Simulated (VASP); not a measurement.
# CdS (I-4m2) in VASP: single point with PBEsol

Aim: the single point of CdS with PBEsol.

All numbers are computed with VASP 6.6.1; they aren't measurements. Logs are shortened: lines on timing, memory, paths and dates and some standing lists are left out, and cuts for length are marked.

## 1. The cell of the first run

Symmetry: I-4m2, No. 119, tetragonal system. The conventional cell has a = 4.125 Å, b = 4.125 Å, c = 5.804 Å, α = 90.00°, β = 90.00°, γ = 90.00°. Cd (site symmetry -4m2) has 4 S at 2.52 Å within 3.3 Å. S (site symmetry -4m2) has 4 Cd at 2.52 Å within 3.3 Å.

## 2. Single point, PBEsol, non-collinear spin, zero start, spin-orbit coupling (strain zz of -0.005)

File INCAR:

```
PREC = Accurate ; ENCUT = 520
EDIFF = 1E-6 ; ISMEAR = 0
SIGMA = 0.01 ; LREAL = False
LASPH = True ; NELM = 150
ALGO = Normal ; ISIF = 2
LWAVE = False ; LCHARG = True
LNONCOLLINEAR = True ; MAGMOM = 0 0 0 0 0 0
LORBIT = 11 ; LSORBIT = True
GGA_COMPAT = False ; LORBMOM = True
GGA = PS ; LVHAR = True
NBANDS = 30
```

File KPOINTS:

```
regular mesh
0
Gamma
  6 6 6
```

File POSCAR:

```
CdS
1.0
    0.0000000000      2.9165000000      2.9019175000
    2.9165000000      0.0000000000      2.9019175000
    2.9165000000      2.9165000000      0.0000000000
Cd S
1 1
Direct
    0.0000000000      0.0000000000      0.0000000000
    0.7500000000      0.7500000000      0.7500000000
```

Potentials or basis: VASP PAW PBE potentials, release 64 (Cd, S).

Run with:

```sh
cat potpaw_PBE.64/Cd/POTCAR potpaw_PBE.64/S/POTCAR > POTCAR
mpirun -np 1 vasp_ncl > vasp.out
```

OUTCAR:

```text
PREC = Accurate
   ENCUT = 520
   EDIFF = 1E-6
   ISMEAR = 0
   LREAL = False
   LASPH = True
   NELM = 150
   ISIF = 2
   LNONCOLLINEAR = True
   LORBIT = 11
   LSORBIT = True
   GGA = PS

 ion  position               nearest neighbor table
   1  0.000  0.000  0.000-   2 2.52   2 2.52   2 2.52   2 2.52
   2  0.750  0.750  0.750-   1 2.52   1 2.52   1 2.52   1 2.52

  LATTYP: Found a body centered tetragonal cell.
 ALAT       =     4.1245538547
 C/A-ratio  =     1.4071424946

  Lattice vectors:

 A1 = (   0.0000000000,  -2.9165000000,  -2.9019175000)
 A2 = (   0.0000000000,   2.9165000000,  -2.9019175000)
 A3 = (   2.9165000000,   0.0000000000,   2.9019175000)

Analysis of symmetry for initial positions (statically):
=====================================================================
 Subroutine PRICEL returns:
 Original cell was already a primitive cell.

 Routine SETGRP: Setting up the symmetry group for a
 body centered tetragonal supercell.

 Subroutine GETGRP returns: Found  8 space group operations
 (whereof  8 operations were pure point group operations)
 out of a pool of 16 trial point group operations.

The static configuration has the point symmetry D_2d.

Analysis of symmetry for dynamics (positions and initial velocities):
=====================================================================
 Subroutine PRICEL returns:
 Original cell was already a primitive cell.

 Routine SETGRP: Setting up the symmetry group for a
 body centered tetragonal supercell.

 Subroutine GETGRP returns: Found  8 space group operations
 (whereof  8 operations were pure point group operations)
 out of a pool of 16 trial point group operations.

The dynamic configuration has the point symmetry D_2d.

Analysis of structural, dynamic, and magnetic symmetry:
=====================================================================
 Subroutine PRICEL returns:
 Original cell was already a primitive cell.

 Routine SETGRP: Setting up the symmetry group for a
 body centered tetragonal supercell.

 Subroutine GETGRP returns: Found  8 space group operations
 (whereof  8 operations were pure point group operations)
 out of a pool of 16 trial point group operations.

The overall configuration has the point symmetry D_2d.

 Subroutine INISYM returns: Found  8 space group operations
 (whereof  8 operations are pure point group operations),
 and found     1 'primitive' translations

----------------------------------------------------------------------------------------

                                     Primitive cell

  volume of cell :      49.3673

  direct lattice vectors                    reciprocal lattice vectors
     0.000000000  2.916500000  2.901917500    -0.171438368  0.171438368  0.172299867
     2.916500000  0.000000000  2.901917500     0.171438368 -0.171438368  0.172299867
     2.916500000  2.916500000  0.000000000     0.171438368  0.171438368 -0.172299867

  length of vectors
     4.114255392  4.114255392  4.124553855     0.297438182  0.297438182  0.297438182

  position of ions in fractional coordinates (direct lattice)
     0.000000000  0.000000000  0.000000000
     0.750000000  0.750000000  0.750000000

  ion indices of the primitive-cell ions
   primitive index   ion index
                 1           1
                 2           2

----------------------------------------------------------------------------------------

 KPOINTS: regular mesh

Automatic generation of k-mesh.
 Grid dimensions read from file:
 generate k-points for:    6    6    6

 Generating k-lattice:

  Cartesian coordinates                     Fractional coordinates (reciprocal lattice)
[... 96 lines left out ...]
   NGX = 15   NGY = 15   NGZ = 15

 number of electron      18.0000000 magnetization       0.0000000      0.0000000      0.0000000

 number of electron      18.0000004 magnetization      -0.0000000      0.0000000      0.0000000

 number of electron      18.0000004 magnetization       0.0000000     -0.0000000     -0.0000000

 Free energy of the ion-electron system (eV)
  ---------------------------------------------------
  ext. energy  EPLUGINS =         0.00000000
  ---------------------------------------------------
  free energy    TOTEN  =        -6.84026612 eV

  energy without entropy =       -6.84026612  energy(sigma->0) =       -6.84026612

 E-fermi :   1.3920     XC(G=0):  -9.4013

 val. band max:        1.2775336701   @ k =   0.0000   0.0000   0.0000
 cond. band min:       2.2741691782   @ k =   0.0000   0.0000   0.0000
 fundamental gap:      0.9966355081
 Fermi energy:         1.3920124010

 k-point     1 :       0.0000    0.0000    0.0000
  band No.  band energies     occupation
      1     -11.1596      1.00000
      2     -11.1596      1.00000
      3      -6.7511      1.00000
      4      -6.7511      1.00000
      5      -6.7498      1.00000
      6      -6.7498      1.00000
[... 781 lines left out ...]
     29      13.8141      0.00000
     30      13.8242      0.00000

 [... further k-points ...]

------------------------ aborting loop because EDIFF is reached ----------------------------------------

  FORCE on cell =-STRESS in cart. coord.  units (eV):
  Direction    XX          YY          ZZ          XY          YZ          ZX
  --------------------------------------------------------------------------------------
  -------------------------------------------------------------------------------------
  Total        0.1128791      0.1128791      0.1418456      0.0000000      0.0000000      0.0000000
  in kB        3.6634053      3.6634053      4.6034920      0.0000000      0.0000000      0.0000000
  external PRESSURE =       3.9767676 kB  Pullay stress =       0.0000000 kB

 VOLUME and BASIS-vectors are now :
 -----------------------------------------------------------------------------
  energy-cutoff  :      520.00
  volume of cell :       49.37
      direct lattice vectors                 reciprocal lattice vectors
     0.000000000  2.916500000  2.901917500    -0.171438368  0.171438368  0.172299867
     2.916500000  0.000000000  2.901917500     0.171438368 -0.171438368  0.172299867
     2.916500000  2.916500000  0.000000000     0.171438368  0.171438368 -0.172299867

 POSITION                                       TOTAL-FORCE (eV/Angst)
 -----------------------------------------------------------------------------------
      0.00000      0.00000      0.00000        -0.000000      0.000000     -0.000000
      4.37475      4.37475      4.35288         0.000000     -0.000000      0.000000
 -----------------------------------------------------------------------------------
    total drift:                               -0.000000     -0.000000     -0.000000

  FREE ENERGIE OF THE ION-ELECTRON SYSTEM (eV)
  ---------------------------------------------------
  free  energy   TOTEN  =        -6.8402661222 eV

  energy  without entropy=       -6.8402661222  energy(sigma->0) =       -6.84026612

 orbital moment (x)

 # of ion     p       d       tot
 ----------------------------------------
  1        -0.000  -0.000  -0.000
  2         0.000   0.000   0.000
 ----------------------------------------
           -0.000  -0.000  -0.000

 orbital moment (y)

 # of ion     p       d       tot
 ----------------------------------------
  1        -0.000  -0.000  -0.000
  2        -0.000   0.000  -0.000
 ----------------------------------------
           -0.000  -0.000  -0.000

 orbital moment (z)

 # of ion     p       d       tot
 ----------------------------------------
  1         0.000  -0.000  -0.000
  2         0.000   0.000   0.000
 ----------------------------------------
            0.000  -0.000  -0.000

 Spin-Orbit-Coupling matrix elements

 Ion:    1  E_soc:     -0.0577115
 l=   1
     0.0000000    -0.0025548    -0.0025584
    -0.0025548     0.0000000    -0.0025548
    -0.0025584    -0.0025548     0.0000000
 l=   2
     0.0000000    -0.0014420     0.0000000    -0.0014420    -0.0056206
    -0.0014420     0.0000000    -0.0042155    -0.0014417    -0.0014053
     0.0000000    -0.0042155     0.0000000    -0.0042155     0.0000000
    -0.0014420    -0.0014417    -0.0042155     0.0000000    -0.0014053
    -0.0056206    -0.0014053     0.0000000    -0.0014053     0.0000000
 l=   3
     0.0000000     0.0000000     0.0000000     0.0000000     0.0000000     0.0000000     0.0000000
     0.0000000     0.0000000     0.0000000     0.0000000     0.0000000     0.0000000     0.0000000
     0.0000000     0.0000000     0.0000000     0.0000000     0.0000000     0.0000000     0.0000000
     0.0000000     0.0000000     0.0000000     0.0000000     0.0000000     0.0000000     0.0000000
     0.0000000     0.0000000     0.0000000     0.0000000     0.0000000     0.0000000     0.0000000
     0.0000000     0.0000000     0.0000000     0.0000000     0.0000000     0.0000000     0.0000000
     0.0000000     0.0000000     0.0000000     0.0000000     0.0000000     0.0000000     0.0000000

 Ion:    2  E_soc:     -0.0021284
 l=   1
     0.0000000    -0.0003549    -0.0003544
    -0.0003549     0.0000000    -0.0003549
    -0.0003544    -0.0003549     0.0000000
 l=   2
     0.0000000     0.0000000     0.0000000     0.0000000     0.0000000
     0.0000000     0.0000000     0.0000000     0.0000000     0.0000000
     0.0000000     0.0000000     0.0000000     0.0000000     0.0000000
     0.0000000     0.0000000     0.0000000     0.0000000     0.0000000
     0.0000000     0.0000000     0.0000000     0.0000000     0.0000000
 l=   3
     0.0000000     0.0000000     0.0000000     0.0000000     0.0000000     0.0000000     0.0000000
     0.0000000     0.0000000     0.0000000     0.0000000     0.0000000     0.0000000     0.0000000
     0.0000000     0.0000000     0.0000000     0.0000000     0.0000000     0.0000000     0.0000000
     0.0000000     0.0000000     0.0000000     0.0000000     0.0000000     0.0000000     0.0000000
     0.0000000     0.0000000     0.0000000     0.0000000     0.0000000     0.0000000     0.0000000
     0.0000000     0.0000000     0.0000000     0.0000000     0.0000000     0.0000000     0.0000000
     0.0000000     0.0000000     0.0000000     0.0000000     0.0000000     0.0000000     0.0000000

 total charge

# of ion       s       p       d       tot
------------------------------------------
    1        0.432   0.336   9.560  10.328
    2        1.317   2.377   0.000   3.695
--------------------------------------------------
tot          1.749   2.713   9.560  14.022

 magnetization (x)

# of ion       s       p       d       tot
------------------------------------------
    1       -0.000   0.000   0.000  -0.000
    2       -0.000   0.000   0.000  -0.000
--------------------------------------------------
tot         -0.000   0.000   0.000  -0.000

 magnetization (y)

# of ion       s       p       d       tot
------------------------------------------
    1        0.000   0.000   0.000   0.000
    2        0.000   0.000   0.000   0.000
--------------------------------------------------
tot          0.000   0.000   0.000   0.000

 magnetization (z)

# of ion       s       p       d       tot
------------------------------------------
    1       -0.000   0.000   0.000  -0.000
    2       -0.000   0.000   0.000   0.000
--------------------------------------------------
tot         -0.000   0.000   0.000   0.000
```

Run time: 69 s. Hardware: 1 thread of AMD EPYC 9R45 (Zen 5), shared host; peak memory 0.32 GiB.

What came out:

| Quantity | Value |
| --- | --- |
| Free energy | -6.8403 eV |
| Pressure | 0.4 GPa |
| Net moment | 0.00 μB per cell |
| Valence electrons inside the program's atomic spheres | Cd 10.33; S 3.69 |

Moments on the atoms (μB; x, y, z):
```
Cd  0.00 0.00 0.00
S   0.00 0.00 0.00
```

Caveat: the cell differs from its parent crystal (strain zz of -0.005); the PAW data sets were made with another functional, which shifts forces and pressure a little.
